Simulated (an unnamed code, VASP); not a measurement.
# GePt: VASP beside the unnamed code, part 2 of 2

Aim: how closely do two programs agree when they are given the same cell, functional and k mesh? The structure shown comes from an earlier run, which isn't shown and may have moved the atoms alone.

VASP 6.6.1 and the unnamed code.

So far: The structure; the unnamed code: elastic constants, LDA.

**3. VASP: elastic constants, LDA**

Level of this step: LDA; plane waves and PAW (Ge_d, Pt) (VASP).

The same cell, functional (in two slightly different forms), mesh and smearing now go to VASP, with its own data sets.

Lines of VASP's logs that name or quote its potential files are left out.

Input file INCAR:

```
SYSTEM = GePt
PREC = Accurate
ENCUT = 500
EDIFF = 1E-08
NELM = 120
ISMEAR = 0
SIGMA = 0.1
LREAL = .FALSE.
ALGO = Normal
GGA = CA
NBANDS = 59
LASPH = .TRUE.
LORBIT = 11
LWAVE = .FALSE.
LCHARG = .FALSE.
ISIF = 3
IBRION = 6
NFREE = 2
POTIM = 0.015
NSW = 1
GGA_COMPAT = .FALSE.
KPAR = 2
```

Input file POSCAR:

```
GePt
1.0
    5.7819802754      0.0000000000      0.0000000000
    0.0000000000      3.6402004109      0.0000000000
    0.0000000000      0.0000000000      6.0194725251
Ge Pt
4 4
Direct
    0.1857525695      0.2500000000      0.5859875543
    0.3142474305      0.7500000000      0.0859875543
    0.6857525695      0.2500000000      0.9140124457
    0.8142474305      0.7500000000      0.4140124457
    0.0000876984      0.2500000000      0.1911362868
    0.4999123016      0.7500000000      0.6911362868
    0.5000876984      0.2500000000      0.3088637132
    0.9999123016      0.7500000000      0.8088637132
```

Input file KPOINTS:

```
Automatic mesh
0
Gamma
4 4 2
0 0 0
```

PAW data sets: Ge_d and Pt (LDA family, release 64).

Launch:

```sh
$ mpirun -np 2 vasp_std
```

Numbers of over 12 decimals in the logs are rounded to 6 here.

What it wrote:

```text
[banner, memory and clock lines left out]
running    2 mpi-ranks, on    1 nodes
 distrk:  each k-point on    1 cores,    2 groups
 distr:  one band on    1 cores,    1 groups

 POSCAR found type information on POSCAR GePt
 POSCAR found :  2 types and       8 ions
 LDA part: xc-table for (Slater(with rela. corr.)+CA(PZ))
 , standard interpolation
 POSCAR, INCAR and KPOINTS ok, starting setup
 FFT: planning ... GRIDC
 FFT: planning ... GRID_SOFT
 FFT: planning ... GRID
 WAVECAR not read
 entering main loop
       N       E                     dE             d eps       ncg     rms          rms(c)
DAV:   1     0.120484731594E+04    0.12048E+04   -0.39973E+04  2854   0.403E+03
DAV:   2     0.178211844748E+03   -0.10266E+04   -0.97764E+03  2124   0.106E+03
DAV:   3    -0.392068869300E+02   -0.21742E+03   -0.20337E+03  2254   0.244E+02
DAV:   4    -0.563418159548E+02   -0.17135E+02   -0.16559E+02  2506   0.766E+01
DAV:   5    -0.568770500962E+02   -0.53523E+00   -0.53217E+00  2397   0.140E+01    0.232E+01
DAV:   6    -0.550040705739E+02    0.18730E+01   -0.67540E+00  2571   0.126E+01    0.106E+01
DAV:   7    -0.547613061184E+02    0.24276E+00   -0.56405E-01  2743   0.640E+00    0.532E+00
DAV:   8    -0.546936352599E+02    0.67671E-01   -0.15080E-01  2615   0.196E+00    0.597E-01
DAV:   9    -0.546920876492E+02    0.15476E-02   -0.13524E-02  2751   0.111E+00    0.353E-01
DAV:  10    -0.546914792245E+02    0.60842E-03   -0.29420E-03  2874   0.538E-01    0.701E-02
DAV:  11    -0.546914567623E+02    0.22462E-04   -0.24146E-04  2410   0.106E-01    0.241E-02
DAV:  12    -0.546914560335E+02    0.72882E-06   -0.20414E-05  2818   0.414E-02    0.795E-03
DAV:  13    -0.546914558331E+02    0.20042E-06   -0.13442E-06  2714   0.686E-03    0.291E-03
DAV:  14    -0.546914558017E+02    0.31390E-07   -0.13587E-07  2097   0.204E-03    0.823E-04
DAV:  15    -0.546914557983E+02    0.33779E-08   -0.25542E-08  1669   0.126E-03
   1 F= -.54691456E+02 E0= -.54689709E+02  d E =-.349276E-02
[... from here on, the cycles between the ionic steps are left out ...]
   2 F= -.54674775E+02 E0= -.54673536E+02  d E =-.247793E-02
   3 F= -.54655810E+02 E0= -.54652321E+02  d E =-.697607E-02
  17 F= -.54690540E+02 E0= -.54688791E+02  d E =-.349678E-02
  18 F= -.54690268E+02 E0= -.54688458E+02  d E =-.361874E-02
  19 F= -.54690168E+02 E0= -.54688467E+02  d E =-.340261E-02
  20 F= -.54690613E+02 E0= -.54688841E+02  d E =-.354367E-02
  21 F= -.54689907E+02 E0= -.54688122E+02  d E =-.357045E-02
  22 F= -.54690665E+02 E0= -.54688920E+02  d E =-.349150E-02
  23 F= -.54690665E+02 E0= -.54688920E+02  d E =-.349150E-02
  24 F= -.54690061E+02 E0= -.54688298E+02  d E =-.352664E-02
 Finite differences progress:
  Degree of freedom:  12/ 12
  Displacement:        1/  2
  Total:              23/ 24
 bond charge predicted
       N       E                     dE             d eps       ncg     rms          rms(c)
DAV:   1    -0.546844225592E+02    0.56388E-02   -0.49105E+00  2468   0.577E+00    0.227E-01
DAV:   2    -0.546909110702E+02   -0.64885E-02   -0.68554E-02  3031   0.142E+00    0.156E-01
DAV:   3    -0.546907189365E+02    0.19213E-03   -0.18026E-03  2367   0.208E-01    0.122E-01
DAV:   4    -0.546904233093E+02    0.29563E-03   -0.93459E-04  2839   0.146E-01    0.284E-02
DAV:   5    -0.546904253768E+02   -0.20675E-05   -0.98486E-05  3135   0.758E-02    0.193E-02
DAV:   6    -0.546904158637E+02    0.95131E-05   -0.19033E-05  2436   0.286E-02    0.955E-03
DAV:   7    -0.546904135576E+02    0.23061E-05   -0.10262E-05  2541   0.183E-02    0.191E-03
DAV:   8    -0.546904135826E+02   -0.24993E-07   -0.66148E-07  2965   0.599E-03    0.741E-04
DAV:   9    -0.546904135820E+02    0.53296E-09   -0.56994E-08  2252   0.204E-03
  25 F= -.54690414E+02 E0= -.54688640E+02  d E =-.354798E-02
 Finite differences progress:
  Degree of freedom:  12/ 12
  Displacement:        2/  2
  Total:              24/ 24
```

Hardware: 2 MPI ranks of Intel Xeon Platinum 8375C at 2.90GHz (Ice Lake), shared host.

Parts of OUTCAR (step 3):

```text
ion  position               nearest neighbor table
   1  0.186  0.250  0.586-   7 2.47   8 2.50   8 2.50   5 2.61   6 2.65   6 2.65
   2  0.314  0.750  0.086-   8 2.47   7 2.50   7 2.50   6 2.61   5 2.65   5 2.65
   3  0.686  0.250  0.914-   5 2.47   6 2.50   6 2.50   7 2.61   8 2.65   8 2.65
   4  0.814  0.750  0.414-   6 2.47   5 2.50   5 2.50   8 2.61   7 2.65   7 2.65
   5  0.000  0.250  0.191-   3 2.47   4 2.50   4 2.50   1 2.61   2 2.65   2 2.65   8 2.93   8 2.93
                             7 2.98   7 2.98
   6  0.500  0.750  0.691-   4 2.47   3 2.50   3 2.50   2 2.61   1 2.65   1 2.65   7 2.93   7 2.93
                             8 2.98   8 2.98
   7  0.500  0.250  0.309-   1 2.47   2 2.50   2 2.50   3 2.61   4 2.65   4 2.65   6 2.93   6 2.93
                             5 2.98   5 2.98
   8  1.000  0.750  0.809-   2 2.47   1 2.50   1 2.50   4 2.61   3 2.65   3 2.65   5 2.93   5 2.93
                             6 2.98   6 2.98

  LATTYP: Found a simple orthorhombic cell.
 ALAT       =     3.6402004109
 B/A-ratio  =     1.5883686673
 C/A-ratio  =     1.6536101988

 Subroutine GETGRP returns: Found  8 space group operations
 (whereof  2 operations were pure point group operations)

The static configuration has the point symmetry S_2 .
 The point group associated with its full space group is D_2h.

 Found     18 irreducible k-points:

   k-points           NKPTS =     18   k-points in BZ     NKDIM =     18   number of bands    NBANDS=     59

   dimension x,y,z NGX =    42 NGY =   28 NGZ =   48
   dimension x,y,z NGXF=    84 NGYF=   56 NGZF=   96

   ENCUT  =  500.0 eV  36.75 Ry    6.06 a.u.  10.54  6.64 10.97*2*pi/ulx,y,z

   NELECT =      96.0000    total number of electrons

 k-points in reciprocal lattice and weights: Automatic mesh
   0.00000000  0.00000000  0.00000000       0.031
   0.25000000  0.00000000  0.00000000       0.062
   0.50000000  0.00000000  0.00000000       0.031
   0.00000000  0.25000000  0.00000000       0.062
   0.25000000  0.25000000  0.00000000       0.125
   0.50000000  0.25000000  0.00000000       0.062
   0.00000000  0.50000000  0.00000000       0.031
   0.25000000  0.50000000  0.00000000       0.062
   0.50000000  0.50000000  0.00000000       0.031
[...]
0.25000000  0.50000000  0.50000000       0.062
   0.50000000  0.50000000  0.50000000       0.031

 average (electrostatic) potential at core
       1 -70.7096       2 -70.7113       3 -70.7115       4 -70.7067       5 -65.0092
       6 -65.0140       7 -65.0148       8 -65.0153

 E-fermi :   9.9414

 k-point     1 :       0.0000    0.0000    0.0000
  band No.  band energies     occupation
    ...
     44       7.0827      2.00000
     45       7.3081      2.00000
     46       8.3401      2.00000
     47       8.4891      2.00000
     48       8.7819      2.00000
     49      10.4050      0.00000
     50      10.8218      0.00000
     51      13.0481      0.00000
     52      13.1505      0.00000
     53      13.2328      0.00000
    ...

 k-point     2 :       0.2500    0.0000    0.0000
  band No.  band energies     occupation
    ...
     44       7.1747      2.00000
     45       7.1903      2.00000
     46       7.8961      2.00000
     47       8.8429      2.00000
     48       9.4570      2.00000
     49      11.0007      0.00000
     50      11.5274      0.00000
     51      12.0127      0.00000
     52      12.8103      0.00000
     53      13.0073      0.00000
    ...

 k-point     3 :       0.5000    0.0000    0.0000
  band No.  band energies     occupation
    ...
     44       7.1801      2.00000
     45       7.3031      2.00000
     46       7.3117      2.00000
     47       9.7355      1.99640
     48       9.7469      1.99404
     49      11.2499      0.00000
     50      11.2580      0.00000
     51      12.1770      0.00000
     52      12.1904      0.00000
     53      13.8541      0.00000
    ...

   1 f  =    7.880145 THz    49.512410 2PiTHz  262.853337 cm-1    32.589646 meV
             X         Y         Z           dx          dy          dz
      1.074018  0.910050  3.527336    -0.398977    0.000000    0.263982
      1.816972  2.730150  0.517600    -0.398977    0.000000   -0.263982
      3.965008  0.910050  5.501873     0.398977    0.000000    0.263982
      4.707963  2.730150  2.492137     0.398977    0.000000   -0.263982
      0.000507  0.910050  1.150540    -0.144908   -0.000000   -0.011490
      2.890483  2.730150  4.160276    -0.144908   -0.000000    0.011490
      2.891497  0.910050  1.859197     0.144908   -0.000000   -0.011490
      5.781473  2.730150  4.868933     0.144908    0.000000    0.011490

   2 f  =    7.735044 THz    48.600716 2PiTHz  258.013299 cm-1    31.989558 meV
             X         Y         Z           dx          dy          dz
      1.074018  0.910050  3.527336    -0.192203   -0.000000    0.444657
      1.816972  2.730150  0.517600    -0.192203    0.000000   -0.444657
      3.965008  0.910050  5.501873    -0.192203    0.000000   -0.444657
      4.707963  2.730150  2.492137    -0.192203    0.000000    0.444657
      0.000507  0.910050  1.150540     0.117540   -0.000000   -0.039026
      2.890483  2.730150  4.160276     0.117540   -0.000000    0.039026
      2.891497  0.910050  1.859197     0.117540   -0.000000    0.039026
      5.781473  2.730150  4.868933     0.117540    0.000000   -0.039026

   3 f  =    7.154118 THz    44.950649 2PiTHz  238.635690 cm-1    29.587041 meV
             X         Y         Z           dx          dy          dz
      1.074018  0.910050  3.527336     0.318561    0.000000   -0.315494
      1.816972  2.730150  0.517600    -0.318561   -0.000000   -0.315494
      3.965008  0.910050  5.501873    -0.318561   -0.000000   -0.315494
      4.707963  2.730150  2.492137     0.318561   -0.000000   -0.315494
      0.000507  0.910050  1.150540     0.108957    0.000000    0.192643
      2.890483  2.730150  4.160276    -0.108957    0.000000    0.192643
      2.891497  0.910050  1.859197    -0.108957    0.000000    0.192643
      5.781473  2.730150  4.868933     0.108957    0.000000    0.192643

   4 f  =    6.819802 THz    42.850077 2PiTHz  227.484095 cm-1    28.204420 meV
             X         Y         Z           dx          dy          dz
      1.074018  0.910050  3.527336     0.359448   -0.000000   -0.278875
      1.816972  2.730150  0.517600    -0.359448    0.000000   -0.278875
      3.965008  0.910050  5.501873     0.359448    0.000000    0.278875
      4.707963  2.730150  2.492137    -0.359448    0.000000    0.278875
      0.000507  0.910050  1.150540    -0.019756   -0.000000   -0.206484
      2.890483  2.730150  4.160276     0.019756   -0.000000   -0.206484
      2.891497  0.910050  1.859197    -0.019756   -0.000000    0.206484
      5.781473  2.730150  4.868933     0.019756   -0.000000    0.206484

   5 f  =    6.130174 THz    38.517018 2PiTHz  204.480591 cm-1    25.352351 meV
             X         Y         Z           dx          dy          dz
      1.074018  0.910050  3.527336     0.299903   -0.000000    0.351835
      1.816972  2.730150  0.517600     0.299903    0.000000   -0.351835
      3.965008  0.910050  5.501873    -0.299903   -0.000000    0.351835
      4.707963  2.730150  2.492137    -0.299903    0.000000   -0.351835
      0.000507  0.910050  1.150540    -0.179803   -0.000000   -0.062779
      2.890483  2.730150  4.160276    -0.179803    0.000000    0.062779
      2.891497  0.910050  1.859197     0.179803   -0.000000   -0.062779
      5.781473  2.730150  4.868933     0.179803    0.000000    0.062779

   6 f  =    5.963329 THz    37.468700 2PiTHz  198.915236 cm-1    24.662335 meV
             X         Y         Z           dx          dy          dz
      1.074018  0.910050  3.527336     0.000000    0.441258    0.000000
      1.816972  2.730150  0.517600     0.000000   -0.441258   -0.000000
      3.965008  0.910050  5.501873    -0.000000    0.441258    0.000000
      4.707963  2.730150  2.492137    -0.000000   -0.441258   -0.000000
      0.000507  0.910050  1.150540    -0.000000    0.235142   -0.000000
      2.890483  2.730150  4.160276    -0.000000   -0.235142    0.000000
      2.891497  0.910050  1.859197     0.000000    0.235142   -0.000000
      5.781473  2.730150  4.868933     0.000000   -0.235142    0.000000

   7 f  =    5.720089 THz    35.940377 2PiTHz  190.801618 cm-1    23.656375 meV
             X         Y         Z           dx          dy          dz
      1.074018  0.910050  3.527336    -0.000000    0.470199   -0.000000
      1.816972  2.730150  0.517600    -0.000000    0.470199    0.000000
      3.965008  0.910050  5.501873    -0.000000   -0.470199    0.000000
      4.707963  2.730150  2.492137     0.000000   -0.470199    0.000000
      0.000507  0.910050  1.150540     0.000000    0.170038   -0.000000
      2.890483  2.730150  4.160276    -0.000000    0.170038   -0.000000
      2.891497  0.910050  1.859197    -0.000000   -0.170038    0.000000
      5.781473  2.730150  4.868933     0.000000   -0.170038   -0.000000

   8 f  =    5.577410 THz    35.043898 2PiTHz  186.042357 cm-1    23.066302 meV
             X         Y         Z           dx          dy          dz
      1.074018  0.910050  3.527336    -0.000000    0.427043   -0.000000
      1.816972  2.730150  0.517600     0.000000    0.427043   -0.000000
      3.965008  0.910050  5.501873     0.000000    0.427043   -0.000000
      4.707963  2.730150  2.492137     0.000000    0.427043   -0.000000
      0.000507  0.910050  1.150540     0.000000   -0.260066    0.000000
      2.890483  2.730150  4.160276    -0.000000   -0.260066    0.000000
      2.891497  0.910050  1.859197    -0.000000   -0.260066    0.000000
      5.781473  2.730150  4.868933    -0.000000   -0.260066   -0.000000

   9 f  =    5.452393 THz    34.258394 2PiTHz  181.872246 cm-1    22.549275 meV
             X         Y         Z           dx          dy          dz
      1.074018  0.910050  3.527336    -0.000000   -0.482289   -0.000000
      1.816972  2.730150  0.517600    -0.000000    0.482289    0.000000
      3.965008  0.910050  5.501873    -0.000000    0.482289    0.000000
      4.707963  2.730150  2.492137     0.000000   -0.482289    0.000000
      0.000507  0.910050  1.150540     0.000000    0.131899    0.000000
      2.890483  2.730150  4.160276    -0.000000   -0.131899   -0.000000
      2.891497  0.910050  1.859197    -0.000000   -0.131899   -0.000000
      5.781473  2.730150  4.868933     0.000000    0.131899   -0.000000

  10 f  =    5.009855 THz    31.477849 2PiTHz  167.110782 cm-1    20.719087 meV
             X         Y         Z           dx          dy          dz
      1.074018  0.910050  3.527336     0.262877   -0.000000    0.412688
      1.816972  2.730150  0.517600    -0.262877    0.000000    0.412688
      3.965008  0.910050  5.501873     0.262877    0.000000   -0.412688
      4.707963  2.730150  2.492137    -0.262877   -0.000000   -0.412688
      0.000507  0.910050  1.150540     0.017328    0.000000   -0.101410
      2.890483  2.730150  4.160276    -0.017328    0.000000   -0.101410
      2.891497  0.910050  1.859197     0.017328    0.000000    0.101410
      5.781473  2.730150  4.868933    -0.017328   -0.000000    0.101410

  11 f  =    4.721816 THz    29.668046 2PiTHz  157.502836 cm-1    19.527854 meV
             X         Y         Z           dx          dy          dz
      1.074018  0.910050  3.527336    -0.365551    0.000000   -0.203122
      1.816972  2.730150  0.517600    -0.365551   -0.000000    0.203122
      3.965008  0.910050  5.501873    -0.365551    0.000000    0.203122
      4.707963  2.730150  2.492137    -0.365551    0.000000   -0.203122
    [... 145 further lines ...]
      2.891497  0.910050  1.859197    -0.426616    0.000000    0.000087
      5.781473  2.730150  4.868933    -0.426616    0.000000   -0.000087

 ELASTIC MODULI CONTR FROM IONIC RELAXATION (kBar)
 Direction    XX          YY          ZZ          XY          YZ          ZX
 --------------------------------------------------------------------------------
 XX        -222.2203     18.0217   -278.3109     -0.0000      0.0000     -0.0000
 YY          18.0217   -400.9977     75.0881      0.0000     -0.0000      0.0000
 ZZ        -278.3109     75.0881   -395.6521     -0.0000     -0.0000     -0.0000
 XY          -0.0000      0.0000     -0.0000    -63.1329     -0.0000     -0.0000
 YZ           0.0000     -0.0000     -0.0000     -0.0000   -255.9980     -0.0000
 ZX          -0.0000      0.0000     -0.0000     -0.0000     -0.0000    -64.5987
 --------------------------------------------------------------------------------

 TOTAL ELASTIC MODULI (kBar)
 Direction    XX          YY          ZZ          XY          YZ          ZX
 --------------------------------------------------------------------------------
 XX        2696.7505   1530.2062   1345.4994     -0.0000      0.0000     -0.0000
 YY        1530.2062   2356.6287   1500.2932      0.0000     -0.0000      0.0000
 ZZ        1345.4994   1500.2932   2622.8098     -0.0000     -0.0000     -0.0000
 XY          -0.0000      0.0000     -0.0000    718.6290     -0.0000     -0.0000
 YZ           0.0000     -0.0000     -0.0000     -0.0000    930.5748     -0.0000
 ZX          -0.0000      0.0000     -0.0000     -0.0000     -0.0000    970.5086
 --------------------------------------------------------------------------------

 total charge
# of ion       s       p       d       tot
------------------------------------------
    1        1.129   1.179  10.108  12.416
    2        1.129   1.179  10.108  12.416
    3        1.129   1.179  10.108  12.416
    4        1.129   1.179  10.108  12.416
    5        0.671   0.652   8.198   9.521
    6        0.671   0.652   8.198   9.521
    7        0.671   0.652   8.198   9.521
    8        0.671   0.652   8.198   9.521
--------------------------------------------------
tot          7.198   7.325  73.223  87.746

[... 2 further parts left out ...]
```

Levels, forces or a CONTCAR printed for this step are those of its last displaced cell, not of the structure at rest.

**4. Side by side**

Known differences besides the potentials themselves: the two LDA forms differ slightly; the data sets hold 128 valence electrons in the unnamed code (on its default PAW (the set named soft_2) files) and 96 in VASP; the cutoff is 420 eV in the unnamed code and 500 eV in VASP; VASP's log shows a relativistic correction to its local exchange, the unnamed code's none; VASP takes each elastic constant from one size of strain, the unnamed code from those that its log lists. Total energies have different zeros and are not compared.

Both answers:

```tsv
quantity	unnamed code	VASP	difference
C11 (GPa)	267.0	269.7	-1.01 %
C22 (GPa)	231.9	235.7	-1.58 %
C33 (GPa)	257.7	262.3	-1.73 %
C12 (GPa)	148.3	153.0	-3.11 %
C13 (GPa)	129.7	134.6	-3.61 %
C23 (GPa)	144.5	150.0	-3.68 %
C44 (GPa)	92.3	93.1	-0.83 %
C55 (GPa)	94.7	97.0	-2.47 %
C66 (GPa)	69.3	71.9	-3.61 %
```

**5. Outcome**

* difference in C23 (elastic constants, LDA): -3.7 %

**Reading.** The difference in C23 is -3.7 % (elastic constants, LDA), within the 5 % picked in this series as the mark of a large difference. The data sets hold unlike numbers of valence electrons (128 in the unnamed code and 96 in VASP), so part of the differences may come from the potentials. How closely two codes agree says nothing of how well the functional describes the real material.

[Lines on the potential files, build, host, timing and source positions are cut from VASP's logs without a mark.]

[Logs are printed without paths, hosts, clocks, repeated set-up lines and the standing remarks that a program may print on its own settings, such as how far it seeks lower states.]

[Hosts, paths, dates, database ids (printed as entryN), source tags and the programs' standing remarks are cut or masked in the printed files.]

[VASP runs that did not converge can be left out without a line of their own.]
